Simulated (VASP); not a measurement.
# Which magnetic order does EuMg2Sb2 take?

Wanted: the lowest of several collinear orders of EuMg2Sb2. The start is a cell from a database of measured crystal structures.

Main program and level: VASP 6.6.1; PBE, DFT+U (Eu f 6 eV), spin-polarised, from parallel moments; plane waves and PAW (Eu, Mg, Sb), in the first sound run; inputs show where later runs differ.

Report form: the programs' logs are mostly left out.

### Step 1. Set-up

The structure is trigonal, space group P-3m1 (No. 164). The conventional cell has a = 4.695 Å, b = 4.695 Å, c = 7.724 Å, α = 90.00°, β = 90.00°, γ = 120.00°. Nearest to Eu lie 6 Sb at 3.34 Å. Nearest to Mg lie 4 Sb at 2.86 to 2.92 Å. Sb has 4 Mg at 2.86 to 2.92 Å and 3 Eu at 3.34 Å nearest. Farther neighbours are not listed.

Coordinates:

```cif
data_structure
_symmetry_space_group_name_H-M 'P-3m1'
_symmetry_Int_Tables_number 164
_cell_length_a 4.6950
_cell_length_b 4.6950
_cell_length_c 7.7240
_cell_angle_alpha 90.000
_cell_angle_beta 90.000
_cell_angle_gamma 120.000
_cell_volume 147.45
loop_
_atom_site_label
_atom_site_type_symbol
_atom_site_symmetry_multiplicity
_atom_site_Wyckoff_symbol
_atom_site_fract_x
_atom_site_fract_y
_atom_site_fract_z
_atom_site_occupancy
Eu1 Eu 1 a 0.00000 0.00000 0.00000 1
Mg1 Mg 2 d 0.33333 0.66667 0.63080 1
Sb1 Sb 2 d 0.66667 0.33333 0.74710 1
```

### Step 2. Magnetic order, 5 atoms, start order ferro

Each run starts from other signs of the moments at the same geometry and cutoff; gentle mixing helps it keep them. Any wave vector in a name is a fraction of the reciprocal vectors of the first cell as typed.

INCAR

```
SYSTEM = EuMg2Sb2
PREC = Accurate
ENCUT = 420
EDIFF = 1E-06
NELM = 150
ISMEAR = -1
SIGMA = 0.15
LREAL = .FALSE.
ALGO = Normal
GGA = PE
NBANDS = 23
ISPIN = 2
MAGMOM = 7 0 0 0 0
LDAU = .TRUE.
LDAUTYPE = 2
LDAUL = 3 -1 -1
LDAUU = 6 0 0
LDAUJ = 0 0 0
LDAUPRINT = 1
LASPH = .TRUE.
LMAXMIX = 6
AMIX = 0.2
BMIX = 1E-04
AMIX_MAG = 0.8
BMIX_MAG = 1E-04
LORBIT = 11
LWAVE = .FALSE.
LCHARG = .TRUE.
KPAR = 4
```

POSCAR

```
EuMg2Sb2
1.0
    4.6950000000      0.0000000000      0.0000000000
   -2.3475000000      4.0659892708      0.0000000000
    0.0000000000      0.0000000000      7.7240000000
Eu Mg Sb
1 2 2
Direct
    0.0000000000      0.0000000000      0.0000000000
    0.3333333333      0.6666666667      0.6308000000
    0.6666666667      0.3333333333      0.3692000000
    0.6666666667      0.3333333333      0.7471000000
    0.3333333333      0.6666666667      0.2529000000
```

KPOINTS

```
Automatic mesh
0
Gamma
8 8 6
0 0 0
```

Potentials, in the order of the species: Eu, Mg and Sb (PBE family, release 64).

Run with:

```
mpirun -np 4 vasp_std
```

The job ended after 56 s (4 MPI ranks of AMD EPYC 9R45, shared host; peak memory 1.7 GiB; 3.1 min of CPU time).

The cell holds one magnetic atom, so no antiferromagnetic order fits into it. The gap is read on the k-mesh alone, so it is an upper bound where the band edges lie off the mesh.

Numbers from this step:

| Item | Value |
| --- | --- |
| electronic cycles | 17 |
| electrons | 31 |
| free energy (TOTEN) | -25.79 eV |
| energy at zero smearing | -25.78 eV |
| Fermi energy | 4.110 eV |
| moment of the cell, from the last line of the log | 7.001 μB |
| metallic | no |
| gap on the k-mesh | 0.4796 eV |
| least direct gap on the k-mesh | 1.322 eV |

Spin moment in the PAW sphere by atom:

| atom | spin moment in the PAW sphere (μB) |
| --- | --- |
| Eu1 | 6.74 |
| Mg2 | 0.00 |
| Mg3 | 0.00 |
| Sb4 | -0.02 |
| Sb5 | -0.02 |

Force by atom:

| atom | x (eV/Å) | y (eV/Å) | z (eV/Å) | size |
| --- | --- | --- | --- | --- |
| Eu1 | 0.0000 | 0.0000 | 0.0000 | 0.0000 |
| Mg2 | 0.0000 | 0.0000 | -0.0522 | 0.0522 |
| Mg3 | 0.0000 | 0.0000 | 0.0522 | 0.0522 |
| Sb4 | 0.0000 | 0.0000 | 0.0290 | 0.0290 |
| Sb5 | 0.0000 | 0.0000 | -0.0290 | 0.0290 |

Spin density in the ac plane at fractional y = 0.333, with atoms of Mg and Sb within 0.2 Å of it.

Ten even steps from '_' (-0.60 × 1e-2 e/Å³) to '@' (1.65 × 1e-2 e/Å³), each cell a mean:
```
**%%@@%%**++==--::::::----==
++**##**++==--::......::--==
==++++++====--..______..::--
--======----::__________..--
----------::....::--::....::
::::----::::....--==--......
::::::::::......::--::......
::::::::::......::::::......
::::::::::........::::......
::::::::::::::::::::::::::::
::::::::::::::::::::::::::::
::::::::::::::::::::::::::::
::::::::::::::::::::::::::::
::::::::::::::::::::::::::::
::::::::::::::::::::::::::::
::::::::::::::::::::::::::..
::::::::::::::::::::::::::::
::------::::::::::::::::::::
----==------::::::::::::::--
====++++==------------------
++**##**++==--------------==
**%%@@%%**++==------------==
##%%@@@@##++==----------====
```
Columns run along a (4.7 Å), rows up along c (7.7 Å). Atoms in or near the plane, at fractional coordinates: Mg at (0.67, 0.37), Sb at (0.67, 0.75).

Valence density in the ac plane at fractional y = 0.333, with atoms of Mg and Sb within 0.2 Å of it. It is the smooth field of the valence electrons, not physical close to the nuclei.

Values in e/Å³, 23 rows by 14 columns, each cell a mean:
```
 0.07  0.10  0.11  0.10  0.08  0.07  0.07  0.08  0.10  0.10  0.10  0.09  0.07  0.06
 0.07  0.08  0.08  0.08  0.07  0.08  0.11  0.16  0.19  0.21  0.20  0.16  0.12  0.09
 0.08  0.07  0.06  0.06  0.08  0.12  0.18  0.27  0.33  0.35  0.34  0.28  0.20  0.13
 0.10  0.07  0.06  0.06  0.10  0.16  0.27  0.38  0.37  0.32  0.35  0.38  0.30  0.19
 0.13  0.08  0.06  0.07  0.12  0.20  0.33  0.37  0.14 -0.06  0.07  0.34  0.36  0.24
 0.14  0.09  0.07  0.08  0.13  0.22  0.35  0.33 -0.03 -0.33 -0.13  0.28  0.37  0.26
 0.14  0.09  0.07  0.08  0.12  0.21  0.33  0.36  0.12 -0.09  0.05  0.33  0.36  0.24
 0.12  0.08  0.06  0.07  0.11  0.17  0.27  0.37  0.35  0.30  0.33  0.37  0.30  0.20
 0.09  0.06  0.05  0.06  0.08  0.13  0.20  0.29  0.35  0.37  0.36  0.30  0.22  0.15
 0.07  0.05  0.04  0.05  0.06  0.09  0.13  0.19  0.24  0.27  0.25  0.20  0.15  0.10
 0.06  0.05  0.04  0.04  0.05  0.07  0.09  0.13  0.16  0.17  0.16  0.13  0.10  0.08
 0.06  0.05  0.05  0.05  0.05  0.06  0.08  0.09  0.10  0.11  0.10  0.09  0.08  0.07
 0.06  0.06  0.06  0.06  0.06  0.07  0.07  0.07  0.06  0.05  0.06  0.07  0.07  0.07
 0.09  0.09  0.09  0.09  0.09  0.09  0.08  0.05  0.03  0.03  0.03  0.05  0.07  0.09
 0.12  0.12  0.13  0.13  0.12  0.11  0.10  0.06  0.03  0.02  0.03  0.05  0.09  0.11
 0.15  0.16  0.17  0.16  0.15  0.13  0.11  0.08  0.04  0.03  0.04  0.07  0.10  0.13
 0.16  0.19  0.20  0.19  0.17  0.14  0.12  0.09  0.06  0.05  0.06  0.08  0.11  0.14
 0.16  0.19  0.20  0.19  0.17  0.13  0.11  0.08  0.06  0.06  0.06  0.08  0.10  0.12
 0.14  0.17  0.18  0.17  0.14  0.11  0.08  0.06  0.05  0.05  0.05  0.06  0.08  0.10
 0.11  0.14  0.15  0.14  0.12  0.09  0.06  0.05  0.04  0.04  0.04  0.04  0.06  0.08
 0.09  0.12  0.13  0.12  0.09  0.07  0.05  0.04  0.03  0.03  0.03  0.03  0.04  0.06
 0.08  0.11  0.14  0.12  0.09  0.06  0.04  0.04  0.03  0.03  0.03  0.03  0.04  0.05
 0.08  0.11  0.14  0.12  0.08  0.06  0.05  0.05  0.05  0.05  0.05  0.05  0.05  0.05
```
Columns run along a (4.7 Å), rows up along c (7.7 Å). Atoms in or near the plane, at fractional coordinates: Mg at (0.67, 0.37), Sb at (0.67, 0.75).

The largest moment at the end is 6.74 μB, and the moments of the cell sum to 7.00 μB.

### Step 3. Magnetic order, 10 atoms, start order antiferro q=(0,1/2,0)

This step: PBE, DFT+U (Eu f 6 eV), spin-polarised, from moments of both signs; plane waves and PAW (Eu, Mg, Sb) (VASP 6.6.1).

System of this step: EuMg2Sb2. The structure is trigonal, space group P-3m1 (No. 164). The conventional cell has a = 4.695 Å, b = 4.695 Å, c = 7.724 Å, α = 90.00°, β = 90.00°, γ = 120.00°. Nearest to Eu lie 6 Sb at 3.34 Å. Nearest to Mg lie 4 Sb at 2.86 to 2.92 Å. Sb has 4 Mg at 2.86 to 2.92 Å and 3 Eu at 3.34 Å nearest. Farther neighbours are not listed.

INCAR: that of step 2 with these lines changed.

```diff
@@ -10,5 +10,5 @@
 GGA = PE
-NBANDS = 23
+NBANDS = 43
 ISPIN = 2
-MAGMOM = 7 0 0 0 0
+MAGMOM = 7 -7 0 0 0 0 0 0 0 0
 LDAU = .TRUE.
```

POSCAR

```
EuMg2Sb2
1.0
    4.6950000000      0.0000000000      0.0000000000
   -4.6950000000      8.1319785416      0.0000000000
    0.0000000000      0.0000000000      7.7240000000
Eu Mg Sb
2 4 4
Direct
    0.0000000000      0.0000000000      0.0000000000
    0.0000000000      0.5000000000      0.0000000000
    0.3333333333      0.3333333334      0.6308000000
    0.3333333333      0.8333333333      0.6308000000
    0.6666666667      0.1666666666      0.3692000000
    0.6666666667      0.6666666666      0.3692000000
    0.6666666667      0.1666666666      0.7471000000
    0.6666666667      0.6666666666      0.7471000000
    0.3333333333      0.3333333334      0.2529000000
    0.3333333333      0.8333333333      0.2529000000
```

KPOINTS

```
Automatic mesh
0
Gamma
8 4 6
0 0 0
```

Run with:

```
mpirun -np 4 vasp_std
```

Run time: 6.9 min. Hardware: 4 MPI ranks; peak memory 4.3 GiB.

The magnetic state follows from one typed start and may not be the lowest.

This step gave:

| Quantity | Value |
| --- | --- |
| electronic cycles | 23 |
| electrons | 62 |
| free energy (TOTEN) | -51.5789 eV |
| energy at zero smearing | -51.5672 eV |
| Fermi energy | 4.119 eV |
| gap on the k-mesh | 0.6409 eV |
| least direct gap on the k-mesh | 0.6618 eV |

Spin moment in the PAW sphere by atom:

| atom | spin moment in the PAW sphere (μB) |
| --- | --- |
| Eu1 | 6.75 |
| Eu2 | -6.75 |
| Mg3 | 0.00 |
| Mg4 | 0.00 |
| Mg5 | 0.00 |
| Mg6 | 0.00 |
| Sb7 | 0.00 |
| Sb8 | 0.00 |
| Sb9 | 0.00 |
| Sb10 | 0.00 |

Force by atom:

| atom | x (eV/Å) | y (eV/Å) | z (eV/Å) | size |
| --- | --- | --- | --- | --- |
| Eu1 | 0.0000 | 0.0000 | 0.0000 | 0.0000 |
| Eu2 | 0.0000 | 0.0000 | 0.0000 | 0.0000 |
| Mg3 | 0.0000 | -0.0003 | -0.0524 | 0.0524 |
| Mg4 | 0.0000 | -0.0003 | -0.0524 | 0.0524 |
| Mg5 | 0.0000 | 0.0003 | 0.0524 | 0.0524 |
| Mg6 | 0.0000 | 0.0003 | 0.0524 | 0.0524 |
| Sb7 | 0.0000 | -0.0003 | 0.0284 | 0.0284 |
| Sb8 | 0.0000 | -0.0003 | 0.0284 | 0.0284 |
| Sb9 | 0.0000 | 0.0003 | -0.0284 | 0.0284 |
| Sb10 | 0.0000 | 0.0003 | -0.0284 | 0.0284 |

Spin density in the bc plane at fractional x = 0.333, with atoms of Mg and Sb within 0.2 Å of it.

Values in units of 1e-2 e/Å³, 11 rows by 16 columns, each cell a mean:
```
 0.9  1.4  0.9  0.4  0.1  0.0 -0.2 -0.4 -0.9 -1.4 -0.9 -0.4 -0.1  0.0  0.2  0.4
 0.4  0.6  0.5  0.2  0.1  0.0 -0.1 -0.2 -0.4 -0.6 -0.5 -0.2 -0.1  0.0  0.1  0.2
 0.1  0.1  0.1  0.0  0.0  0.0  0.0 -0.1 -0.1 -0.1 -0.1  0.0  0.0  0.0  0.0  0.1
 0.0  0.0 -0.1 -0.1  0.0  0.0  0.0  0.0  0.0  0.0  0.1  0.1  0.0  0.0  0.0  0.0
 0.0  0.0 -0.1 -0.1  0.0  0.0  0.0 -0.1  0.0  0.0  0.1  0.1  0.0  0.0  0.0  0.1
 0.0  0.0  0.0  0.0  0.1  0.0  0.0 -0.1  0.0  0.0  0.0  0.0 -0.1  0.0  0.0  0.1
 0.0  0.0  0.0  0.1  0.1  0.0 -0.1 -0.1 -0.1  0.0  0.0 -0.1 -0.1  0.0  0.1  0.1
 0.1  0.1  0.1  0.0 -0.1  0.0  0.1  0.0  0.0 -0.1 -0.1  0.0  0.1  0.0 -0.1  0.0
 0.2  0.2  0.2  0.1  0.0  0.0  0.2  0.1 -0.2 -0.2 -0.2 -0.1  0.0  0.0 -0.2 -0.1
 0.5  0.6  0.5  0.3  0.2  0.1  0.0 -0.2 -0.5 -0.6 -0.5 -0.3 -0.2 -0.1  0.0  0.2
 1.0  1.4  1.0  0.4  0.2  0.0 -0.2 -0.5 -1.0 -1.4 -1.0 -0.4 -0.2  0.0  0.2  0.4
```
Columns run along b (9.4 Å), rows up along c (7.7 Å). Atoms in or near the plane, at fractional coordinates: Mg at (0.33, 0.63), Mg at (0.83, 0.63), Sb at (0.33, 0.25), Sb at (0.83, 0.25).

Valence density in the bc plane at fractional x = 0.333, with atoms of Mg and Sb within 0.2 Å of it. It is the smooth field of the valence electrons, not physical close to the nuclei.

Ten even steps from '0' (-0.27 e/Å³) to '9' (0.38 e/Å³), each cell a mean:
```
56655444444445565544444444
56655544444455565554444445
56665544444555666554444455
66666555445556666655544555
67776655555566777665555556
67776655445566777665544556
66666655445566666665544556
55555554444555555555444455
55555554444555555555444455
55555555555555555555555555
54445556666555444555666655
54445567777655444556777765
55455678998765545567899876
55556799999875555679999987
65556897338976555689834897
65556896007986555689600798
65556798559976555679845997
55555789999865555578999986
55555678888655555567888865
55555556666555555555666655
55655555555555565555555555
```
Columns run along b (9.4 Å), rows up along c (7.7 Å). Atoms in or near the plane, at fractional coordinates: Mg at (0.33, 0.63), Mg at (0.83, 0.63), Sb at (0.33, 0.25), Sb at (0.83, 0.25).

The largest moment at the end is 6.75 μB, and the moments of the cell sum to 0.00 μB.

### Step 4. Spin-orbit coupling, axis [0.0, 0.0, 1.0]

This step: PBE, DFT+U (Eu f 6 eV), spin-orbit coupling, spin-polarised from a ferromagnetic start; plane waves and PAW (Eu, Mg, Sb) (VASP 6.6.1).

System of this step: EuMg2Sb2. Symmetry: P-3m1, No. 164, trigonal system. Conventional cell: a = 4.695 Å, b = 4.695 Å, c = 7.724 Å, α = 90.00°, β = 90.00°, γ = 120.00°. Nearest to Eu lie 6 Sb at 3.34 Å. Nearest to Mg lie 4 Sb at 2.86 to 2.92 Å. Sb has 4 Mg at 2.86 to 2.92 Å and 3 Eu at 3.34 Å nearest. Farther neighbours are not listed.

SAXIS turns the moments; symmetry is off, so that every direction uses the same k-points.

INCAR

```
SYSTEM = EuMg2Sb2
PREC = Accurate
ENCUT = 420
EDIFF = 1E-07
NELM = 150
ISMEAR = -1
SIGMA = 0.15
LREAL = .FALSE.
ALGO = Normal
GGA = PE
LNONCOLLINEAR = .TRUE.
MAGMOM = 0 0 6.743 0 0 -0.003 0 0 -0.003 0 0 -0.022 0 0 -0.022
NBANDS = 42
GGA_COMPAT = .FALSE.
LASPH = .TRUE.
LSORBIT = .TRUE.
LORBMOM = .TRUE.
ISYM = -1
LDAU = .TRUE.
LDAUTYPE = 2
LDAUL = 3 -1 -1
LDAUU = 6 0 0
LDAUJ = 0 0 0
LDAUPRINT = 1
LMAXMIX = 6
AMIX = 0.2
BMIX = 1E-04
AMIX_MAG = 0.8
BMIX_MAG = 1E-04
LORBIT = 11
LWAVE = .FALSE.
LCHARG = .FALSE.
KPAR = 4
SAXIS = 0 0 1
ISIF = 0
```

POSCAR

```
EuMg2Sb2
1.0
    4.6950000000      0.0000000000      0.0000000000
   -2.3475000000      4.0659892708      0.0000000000
    0.0000000000      0.0000000000      7.7240000000
Eu Mg Sb
1 2 2
Direct
    0.0000000000      0.0000000000      0.0000000000
    0.3333333333      0.6666666667      0.6308000000
    0.6666666667      0.3333333333      0.3692000000
    0.6666666667      0.3333333333      0.7471000000
    0.3333333333      0.6666666667      0.2529000000
```

KPOINTS

```
Automatic mesh
0
Gamma
6 6 4
0 0 0
```

Run with:

```
mpirun -np 4 vasp_ncl
```

It took 6.2 min on 4 MPI ranks; peak memory 4.8 GiB.

DFT+U on an f shell has many metastable occupations, and no search among them was made.

Numbers from this step:

```yaml
electronic_cycles: 26
electrons: 31
free_energy_toten: -26.45 eV
energy_at_zero_smearing: -26.45 eV
fermi_energy: 4.149 eV
moment_of_the_cell_from_the_last_line_of_the_log: 0.0039, -3.00e-4, 6.967 μB
gap_on_the_k_mesh: 0.3341 eV
least_direct_gap_on_the_k_mesh: 1.179 eV
```

Orbital moment by atom:

| atom | x (μB) | y (μB) | z (μB) | size |
| --- | --- | --- | --- | --- |
| Eu1 | 0.0000 | 0.0000 | -0.0190 | 0.0190 |
| Mg2 | 0.0000 | 0.0000 | 0.0000 | 0.0000 |
| Mg3 | 0.0000 | 0.0000 | 0.0000 | 0.0000 |
| Sb4 | 0.0000 | 0.0000 | 0.0000 | 0.0000 |
| Sb5 | 0.0000 | 0.0000 | 0.0000 | 0.0000 |

On-site spin-orbit energy by atom:

| atom | on-site spin-orbit energy (eV) |
| --- | --- |
| Eu1 | -1.10 |
| Mg2 | 0.00 |
| Mg3 | 0.00 |
| Sb4 | -0.12 |
| Sb5 | -0.12 |

Spin moments are printed in the frame of SAXIS, so no table in Cartesian axes is made from them.

Energy at zero smearing: -26.44589 eV.

### Step 5. Spin-orbit coupling, axis [-1.0, 0.0, 0.0]

INCAR: that of step 4 with these lines changed.

```diff
@@ -33,3 +33,3 @@
 KPAR = 4
-SAXIS = 0 0 1
+SAXIS = -1 0 0
 ISIF = 0
```

POSCAR is that of step 4.

KPOINTS is that of step 4.

Run with:

```
mpirun -np 4 vasp_ncl
```

Wall time 8.6 min (4 MPI ranks); peak memory 5 GiB; 31 min of CPU time.

This step gave:

- electronic cycles: 32
- moment of the cell, from the last line of the log: 0.002, -3.00e-4, 6.967 μB
- gap on the k-mesh: 0.3195 eV
- least direct gap on the k-mesh: 1.165 eV

Orbital moment by atom:

| atom | x (μB) | y (μB) | z (μB) | size |
| --- | --- | --- | --- | --- |
| Eu1 | 0.0190 | 0.0000 | 0.0000 | 0.0190 |
| Mg2 | 0.0000 | 0.0000 | 0.0000 | 0.0000 |
| Mg3 | 0.0000 | 0.0000 | 0.0000 | 0.0000 |
| Sb4 | 0.0000 | 0.0000 | 0.0000 | 0.0000 |
| Sb5 | 0.0000 | 0.0000 | 0.0000 | 0.0000 |

On-site spin-orbit energy by atom:

| atom | on-site spin-orbit energy (eV) |
| --- | --- |
| Eu1 | -1.11 |
| Mg2 | 0.00 |
| Mg3 | 0.00 |
| Sb4 | -0.12 |
| Sb5 | -0.12 |

Spin moments are printed in the frame of SAXIS, so no table in Cartesian axes is made from them.

Energy at zero smearing: -26.44594 eV.

### Step 6. Summary

This step: collinear magnetic orders, PBE, DFT+U (Eu f 6 eV); plane waves and PAW (VASP 6.6.1).

Derived from the runs above.

Numbers from this step:

- mean moment in the lowest run: 6.743 μB

Orders, by row:

| order | signs | energy above the lowest (meV/magnetic atom) | total moment (μB) | mean moment on carriers (μB) | gap on the mesh (eV) | signs at the end, of the atoms given a moment |
| --- | --- | --- | --- | --- | --- | --- |
| ferro | + | 0 | 7.001 | 6.743 | 0.4796 | + |
| antiferro q=(0,1/2,0) | +- | 0.08 | 0 | 6.745 | 0.6409 | +- |

Anisotropy, by row:

| axis (Cartesian) | energy above the easiest (meV/magnetic atom) |
| --- | --- |
| 0 0 1 | 0.0481 |
| -1 0 0 | 0 |

### Step 7. What came out

* lowest order: fm
* mean moment in the lowest run: 6.74 μB
* easy axis: -1 0 0

What this shows: The lowest run started as ferro and holds 6.74 μB on average over the atoms that were given a moment; the next state, from antiferro q=(0,1/2,0), lies 0.1 meV a magnetic atom higher. The starts ferro and antiferro q=(0,1/2,0) ended within 0.5 meV of each other. It ends with the signs + and a net moment of 7.00 μB a cell: all moments parallel. Only these collinear orders were tried, and their comparison leaves spin-orbit coupling out.

[Lines on the potential files, build, host, timing and source positions are cut from VASP's logs without a mark.]

[Logs are printed without paths, hosts, clocks, repeated set-up lines and the standing remarks that a program may print on its own settings, such as how far it seeks lower states.]

[Hosts, paths, dates, database ids (printed as entryN), source tags and the programs' standing remarks are cut or masked in the printed files.]

[Runs that stopped without an error message from VASP are left out.]

[In band tables of VASP the shares of atoms and orbitals are scaled to a sum of 1 inside the atoms' spheres.]
